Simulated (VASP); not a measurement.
# LiNiPO4 (Pc) in VASP: electric field gradients with PBEsol+U

Aim: the electric field gradients of LiNiPO4 with PBEsol+U.

All numbers are computed with VASP 6.6.1; they aren't measurements. Logs are shortened: lines on timing, memory, paths and dates and some standing lists are left out, and cuts for length are marked.

## 1. The cell of the first run

It takes space group Pc (No. 7, monoclinic). Conventional cell: a = 8.901 Å, b = 5.006 Å, c = 8.297 Å, α = 90.00°, β = 108.62°, γ = 90.00°. Ni (site symmetry 1) has 4 O at 1.95 to 2.00 Å within 2.6 Å. Within 2.6 Å of Ni (site symmetry 1) lie 4 O at 1.94 to 1.99 Å. Within 2.1 Å of P (site symmetry 1) lie 4 O at 1.55 to 1.56 Å. Within 2.1 Å of P (site symmetry 1) lie 4 O at 1.55 to 1.56 Å. Within 2.1 Å of O (site symmetry 1) lie 1 P at 1.55 Å and 1 Ni at 1.95 Å and 1 Li at 1.99 Å. O (site symmetry 1) has 1 P at 1.55 Å and 1 Ni at 1.98 Å and 1 Li at 2.03 Å within 2.1 Å. Within 2.1 Å of O (site symmetry 1) lie 1 P at 1.55 Å and 1 Ni at 1.94 Å and 1 Li at 2.04 Å. Within 2.1 Å of O (site symmetry 1) lie 1 P at 1.56 Å and 1 Li at 2.00 Å and 1 Ni at 2.00 Å.

## 2. Electric field gradients, PBEsol+U, collinear spin, ferrimagnetic start

Contents of INCAR:

```
SYSTEM = LiNiPO4
ALGO = Normal
EDIFF = 1E-8
ENCUT = 520
GGA = PS
ISIF = 2
ISMEAR = -1
ISPIN = 2
KPAR = 4
LASPH = .TRUE.
LCHARG = .FALSE.
LDAU = .TRUE.
LDAUJ = 0 0 0 0
LDAUL = 2 -1 -1 -1
LDAUPRINT = 1
LDAUTYPE = 2
LDAUU = 5 0 0 0
LEFG = .TRUE.
LMAXMIX = 4
LORBIT = 11
LREAL = Auto
LWAVE = .FALSE.
MAGMOM = -1.7 1.7 1.7 1.7 0 0 0 0 0 0 0 0 0 0 0 0 0 0 0 0 0 0 0 0 0 0 0 0
NBANDS = 108
NELM = 150
PREC = Accurate
SIGMA = 0.02
```

Contents of KPOINTS:

```
k-points
0
G
  3 4 3
  0 0 0
```

Contents of POSCAR:

```
LiNiPO4
1.0
    8.9005223463      0.0000000000      0.0000000000
    0.0000000000      5.0056120013      0.0000000000
   -2.6488544294      0.0000000000      7.8623122766
Ni P O Li
4 4 16 4
Direct
    0.7658851554      0.1576835263      0.5285230169
    0.7658851554      0.8423164737      0.0285230169
    0.2658043601      0.3154232261      0.1587127392
    0.2658043601      0.6845767739      0.6587127392
    0.6313445977      0.3201340957      0.1418196192
    0.6313445977      0.6798659043      0.6418196192
    0.1338524678      0.8091476194      0.2643664546
    0.1338524678      0.1908523806      0.7643664546
    0.9870646663      0.7269515517      0.1132504914
    0.9870646663      0.2730484483      0.6132504914
    0.6201206014      0.6264769940      0.1129571524
    0.6201206014      0.3735230060      0.6129571524
    0.4814643090      0.2174388053      0.1791644023
    0.4814643090      0.7825611947      0.6791644023
    0.7767538225      0.2397162045      0.2965808887
    0.7767538225      0.7602837955      0.7965808887
    0.2823651845      0.6991510784      0.2245435203
    0.2823651845      0.3008489216      0.7245435203
    0.1462128342      0.1169026767      0.2860884147
    0.1462128342      0.8830973233      0.7860884147
    0.6462322579      0.8214459710      0.4812927399
    0.6462322579      0.1785540290      0.9812927399
    0.1171866860      0.6790881949      0.4269097351
    0.1171866860      0.3209118051      0.9269097351
    0.5005850355      0.8236334359      0.2480066050
    0.5005850355      0.1763665641      0.7480066050
    0.0066190217      0.3347441138      0.3841622201
    0.0066190217      0.6652558862      0.8841622201
```

Potentials or basis: VASP PAW PBE potentials, release 64 (Ni, P, O, Li_sv).

On the command line:

```sh
cat potpaw_PBE.64/Ni/POTCAR potpaw_PBE.64/P/POTCAR potpaw_PBE.64/O/POTCAR potpaw_PBE.64/Li_sv/POTCAR > POTCAR
mpirun -np 4 vasp_std > vasp.out
```

OUTCAR:

```text
SYSTEM = LiNiPO4
   EDIFF = 1E-8
   ENCUT = 520
   GGA = PS
   ISIF = 2
   ISMEAR = -1
   ISPIN = 2
   LASPH = .TRUE.
   LORBIT = 11
   LREAL = Auto
   NELM = 150
   PREC = Accurate

 ion  position               nearest neighbor table
   1  0.766  0.158  0.529-  10 1.95  21 1.96  12 1.98  15 2.00   6 2.96
   2  0.766  0.842  0.029-   9 1.95  22 1.96  11 1.98  16 2.00   5 2.96
   3  0.266  0.315  0.159-  13 1.94  24 1.96  19 1.99  17 1.99   7 2.99
   4  0.266  0.685  0.659-  14 1.94  23 1.96  20 1.99  18 1.99   8 2.99
   5  0.631  0.320  0.142-  11 1.55  13 1.55  22 1.55  15 1.56   2 2.96
   6  0.631  0.680  0.642-  12 1.55  14 1.55  21 1.55  16 1.56   1 2.96
   7  0.134  0.809  0.264-  23 1.55   9 1.55  19 1.55  17 1.56   3 2.99
   8  0.134  0.191  0.764-  24 1.55  10 1.55  20 1.55  18 1.56   4 2.99
   9  0.987  0.727  0.113-   7 1.55   2 1.95  28 1.99
  10  0.987  0.273  0.613-   8 1.55   1 1.95  27 1.99
  11  0.620  0.626  0.113-   5 1.55   2 1.98  25 2.03
  12  0.620  0.374  0.613-   6 1.55   1 1.98  26 2.03
  13  0.481  0.217  0.179-   5 1.55   3 1.94  25 2.04
  14  0.481  0.783  0.679-   6 1.55   4 1.94  26 2.04
[... 8 lines left out ...]
  23  0.117  0.679  0.427-   7 1.55   4 1.96  27 1.96
  24  0.117  0.321  0.927-   8 1.55   3 1.96  28 1.96
  25  0.501  0.824  0.248-  21 1.96  17 1.99  11 2.03  13 2.04
  26  0.501  0.176  0.748-  22 1.96  18 1.99  12 2.03  14 2.04
  27  0.007  0.335  0.384-  23 1.96  10 1.99  15 2.00  19 2.01
  28  0.007  0.665  0.884-  24 1.96   9 1.99  16 2.00  20 2.01

  LATTYP: Found a simple monoclinic cell.
 ALAT       =     8.2965284380
 B/A-ratio  =     0.6033381358
 C/A-ratio  =     1.0728008001
 COS(beta)  =    -0.3192726270

  Lattice vectors:

 A1 = (  -2.6488544294,   0.0000000000,   7.8623122766)
 A2 = (   0.0000000000,  -5.0056120013,   0.0000000000)
 A3 = (   8.9005223463,   0.0000000000,   0.0000000000)

Analysis of symmetry for initial positions (statically):
=====================================================================
 Subroutine PRICEL returns:
 Original cell was already a primitive cell.

 Routine SETGRP: Setting up the symmetry group for a
 simple monoclinic supercell.

 Subroutine GETGRP returns: Found  2 space group operations
 (whereof  1 operations were pure point group operations)
 out of a pool of  4 trial point group operations.

The static configuration has the point symmetry C_1 .
 The point group associated with its full space group is C_1h.

[... 4151 lines left out ...]
 POSITION                                       TOTAL-FORCE (eV/Angst)
 -----------------------------------------------------------------------------------
      5.41680      0.78930      4.15541         0.004905      0.066962     -0.091500
      6.74122      4.21631      0.22426         0.003860     -0.065148     -0.089625
      1.94539      1.57889      1.24785         0.040473      0.007541     -0.048046
      0.62096      3.42673      5.17901         0.042705     -0.008623     -0.047464
      5.24364      1.60247      1.11503        -0.012733     -0.014453     -0.029832
      3.91921      3.40314      5.04619        -0.011069      0.015108     -0.030610
[... 20 lines left out ...]
     -0.95868      1.67560      3.02040        -0.009940     -0.009148      0.005013
     -2.28310      3.33001      6.95156        -0.009982      0.009195      0.004955
 -----------------------------------------------------------------------------------
    total drift:                                0.009337      0.000003     -0.004647

  FREE ENERGIE OF THE ION-ELECTRON SYSTEM (eV)
  ---------------------------------------------------
  free  energy   TOTEN  =      -185.5114120460 eV

  energy  without entropy=     -185.5114120460  energy(sigma->0) =     -185.51141205

 Electric field gradients (V/A^2)
---------------------------------------------------------------------
 ion       V_xx      V_yy      V_zz      V_xy      V_xz      V_yz
---------------------------------------------------------------------
   1       6.526   -44.441    37.915   -32.306   -59.118   -14.612
   2       6.106   -44.006    37.899    32.400   -59.144    14.625
   3     -29.751    18.939    10.811    16.191    15.356    53.768
   4     -29.729    18.940    10.789   -16.219    15.352   -53.584
   5       6.989    -5.348    -1.641    -0.104     0.617    -1.310
   6       7.003    -5.356    -1.647     0.087     0.603     1.306
[... 20 lines left out ...]
  27      -0.364     0.148     0.216    -0.123     0.118    -0.635
  28      -0.364     0.149     0.216     0.123     0.118     0.635
---------------------------------------------------------------------

 Electric field gradients after diagonalization (V/A^2)
 (convention: |V_zz| > |V_xx| > |V_yy|)
----------------------------------------------------------------------
 ion       V_xx      V_yy      V_zz     asymmetry (V_yy - V_xx)/ V_zz
----------------------------------------------------------------------
   1     -76.541    -7.399    83.941       0.824
   2     -76.537    -7.266    83.802       0.827
   3     -39.060   -34.554    73.614       0.061
   4     -38.887   -34.550    73.437       0.059
   5      -5.764    -1.272     7.036       0.639
   6      -5.771    -1.277     7.047       0.638
[... 20 lines left out ...]
  27      -0.455    -0.387     0.842       0.080
  28      -0.455    -0.387     0.842       0.080
----------------------------------------------------------------------

           NMR quadrupolar parameters

 Cq : quadrupolar parameter    Cq=e*Q*V_zz/h
 eta: asymmetry parameters     (V_yy - V_xx)/ V_zz
 Q  : nuclear electric quadrupole moment in mb (millibarn)
----------------------------------------------------------------------
 ion       Cq(MHz)       eta       Q (mb)
----------------------------------------------------------------------
   1       0.203       0.824       1.000
   2       0.203       0.827       1.000
   3       0.178       0.061       1.000
   4       0.178       0.059       1.000
   5       0.017       0.639       1.000
   6       0.017       0.638       1.000
[... 20 lines left out ...]
  27       0.002       0.080       1.000
  28       0.002       0.080       1.000
----------------------------------------------------------------------

 total charge

# of ion       s       p       d       tot
------------------------------------------
    1        0.349   0.418   8.157   8.923
    2        0.349   0.418   8.157   8.923
    3        0.352   0.432   8.161   8.944
    4        0.352   0.432   8.161   8.944
    5        0.914   1.505   0.000   2.419
    6        0.914   1.505   0.000   2.419
[... 20 lines left out ...]
   27        2.018   0.054   0.000   2.072
   28        2.018   0.054   0.000   2.072
--------------------------------------------------
tot         37.993  65.183  32.635 135.811

 magnetization (x)

# of ion       s       p       d       tot
------------------------------------------
    1       -0.010  -0.020  -1.761  -1.791
    2        0.010   0.021   1.762   1.792
    3        0.008   0.023   1.763   1.794
    4        0.008   0.023   1.763   1.794
    5       -0.000   0.000   0.000   0.000
    6       -0.001  -0.002   0.000  -0.002
[... 20 lines left out ...]
   27        0.000   0.000   0.000   0.000
   28        0.000   0.000   0.000   0.000
--------------------------------------------------
tot          0.036   0.327   3.527   3.890
```

OSZICAR:

```text
N       E                     dE             d eps       ncg     rms          rms(c)
DAV:   1     0.203404535390E+04    0.20340E+04   -0.75374E+04  8216   0.165E+03
DAV:   2     0.145066662680E+03   -0.18890E+04   -0.17377E+04  8824   0.458E+02
DAV:   3    -0.177673191480E+03   -0.32274E+03   -0.31492E+03  8836   0.203E+02
[... 39 lines left out ...]
DAV:  43    -0.185511411856E+03   -0.14849E-06   -0.56120E-07 12416   0.767E-03    0.590E-04
DAV:  44    -0.185511411929E+03   -0.73023E-07   -0.68510E-07 12336   0.826E-03    0.479E-04
DAV:  45    -0.185511412013E+03   -0.84345E-07   -0.24764E-07 10608   0.313E-03    0.330E-04
DAV:  46    -0.185511412029E+03   -0.15534E-07   -0.49900E-08  7136   0.223E-03    0.245E-04
DAV:  47    -0.185511412040E+03   -0.11725E-07   -0.44776E-08  7080   0.186E-03    0.178E-04
DAV:  48    -0.185511412046E+03   -0.55807E-08   -0.34517E-08  6240   0.149E-03
   1 F= -.18551141E+03 E0= -.18551141E+03  d E =-.497038E-11  mag=     4.0000
```

stdout:

```text
POSCAR found type information on POSCAR NiP O Li
 POSCAR found :  4 types and      28 ions
 scaLAPACK will be used
 -----------------------------------------------------------------------------
|                                                                             |
|                                                                             |
|     You enforced a specific xc type in the INCAR file but a different       |
|     I HOPE YOU KNOW WHAT YOU ARE DOING!                                     |
|                                                                             |
 -----------------------------------------------------------------------------

 LDA part: xc-table for (Slater+PW92), standard interpolation
 POSCAR, INCAR and KPOINTS ok, starting setup
 FFT: planning ... GRIDC
 FFT: planning ... GRID_SOFT
 FFT: planning ... GRID
 WAVECAR not read
 entering main loop
ion   1
     0.0000452    -0.6861334    -2.8688937    -0.7297066    10.1570956    -8.0374162
     0.0000622    -0.6861334    -2.8688937    -0.7297066    10.1570955    -8.0374161
     0.0000857    -0.6861333    -2.8688936    -0.7297066    10.1570953    -8.0374160
     0.0001180    -0.6861333    -2.8688935    -0.7297066    10.1570949    -8.0374157
[... 105 lines left out ...]
ion  11
     0.0000293    -5.3350188     6.7402999    12.2359188     6.4358221    11.4614902
     0.0000403    -5.3350188     6.7402999    12.2359187     6.4358220    11.4614901
     0.0000555    -5.3
```

It took 21 min on 4 MPI ranks of Intel Xeon 6975P-C (Granite Rapids), shared host; peak memory 1.2 GiB.

What came out:

```
Free energy                                           : -185.5114 eV
Largest force                                         : 0.446 eV/Å
Band gap on the k mesh                                : 2.94 eV, indirect (least direct gap 3.03 eV)
Net moment                                            : 4.00 μB per cell
Site moments                                          : Ni -1.79, +1.79; P +0.00, -0.00, +0.01; O +0.03, -0.01, +0.04, -0.04, -0.03, +0.02, -0.02; Li +0.00, -0.00 μB
Valence electrons inside the program's atomic spheres : Ni 8.92, 8.94; P 2.42; O 5.14, 5.12, 5.13; Li 2.07
```

Forces in eV/Å, atoms in the order of the input:
```
Ni   0.005  0.067 -0.091
Ni   0.004 -0.065 -0.090
Ni   0.040  0.008 -0.048
Ni   0.043 -0.009 -0.047
P   -0.013 -0.014 -0.030
P   -0.011  0.015 -0.031
P   -0.009  0.007  0.002
P   -0.008 -0.007  0.001
O   -0.320  0.124 -0.098
O   -0.320 -0.126 -0.097
O    0.219  0.151 -0.058
O    0.217 -0.151 -0.058
O   -0.433  0.095  0.000
O   -0.435 -0.096  0.000
O   -0.046 -0.079  0.202
O   -0.045  0.079  0.202
O    0.025 -0.226 -0.053
O    0.023  0.226 -0.051
O    0.252  0.162 -0.145
O    0.252 -0.161 -0.145
O    0.171  0.242  0.051
O    0.172 -0.242  0.050
O    0.122  0.008  0.268
O    0.122 -0.007  0.268
Li  -0.003  0.007 -0.007
Li  -0.003 -0.007 -0.007
Li  -0.010 -0.009  0.005
Li  -0.010  0.009  0.005
```

Electric field gradients, principal values (V/Å²):
```csv
atom,least,middle,greatest (by size)
1 Ni,-7.399,-76.541,83.941
2 Ni,-7.266,-76.537,83.802
3 Ni,-34.554,-39.060,73.614
4 Ni,-34.550,-38.887,73.437
5 P,-1.272,-5.764,7.036
6 P,-1.277,-5.771,7.047
7 P,0.763,5.645,-6.408
8 P,0.767,5.634,-6.401
9 O,-36.423,-53.959,90.382
10 O,-36.454,-53.878,90.332
11 O,-18.628,-70.095,88.724
12 O,-18.634,-70.131,88.766
13 O,-27.383,-64.516,91.899
14 O,-27.161,-64.635,91.796
15 O,-22.668,-61.591,84.258
16 O,-22.732,-61.603,84.335
17 O,-10.161,-72.480,82.641
18 O,-10.105,-72.454,82.559
19 O,-19.529,-65.481,85.010
20 O,-19.519,-65.491,85.010
21 O,-17.693,-64.811,82.505
22 O,-17.730,-64.767,82.496
23 O,-24.093,-65.653,89.746
24 O,-24.070,-65.682,89.752
25 Li,-0.228,-0.349,0.577
26 Li,-0.228,-0.349,0.577
27 Li,-0.387,-0.455,0.842
28 Li,-0.387,-0.455,0.842
```

Eigenvalues of the final occupation matrices:
```tsv
site	spin	trace	eigenvalues
site 1 d	1	3.21	0.11 0.15 0.98 0.98 0.99
site 1 d	2	4.97	0.98 0.98 0.99 1.00 1.02
site 2 d	1	4.97	0.98 0.98 0.99 1.00 1.02
site 2 d	2	3.21	0.11 0.15 0.98 0.98 0.99
site 3 d	1	4.98	0.98 0.98 1.00 1.01 1.01
site 3 d	2	3.21	0.12 0.14 0.98 0.98 1.00
site 4 d	1	4.98	0.98 0.98 1.00 1.01 1.01
site 4 d	2	3.21	0.12 0.14 0.98 0.98 1.00
```

Caveat: without QUAD_EFG the Cq values of the log hold for a quadrupole moment of 1 mb, not for the nuclei; the PAW data sets were made with another functional, which shifts forces and pressure a little.
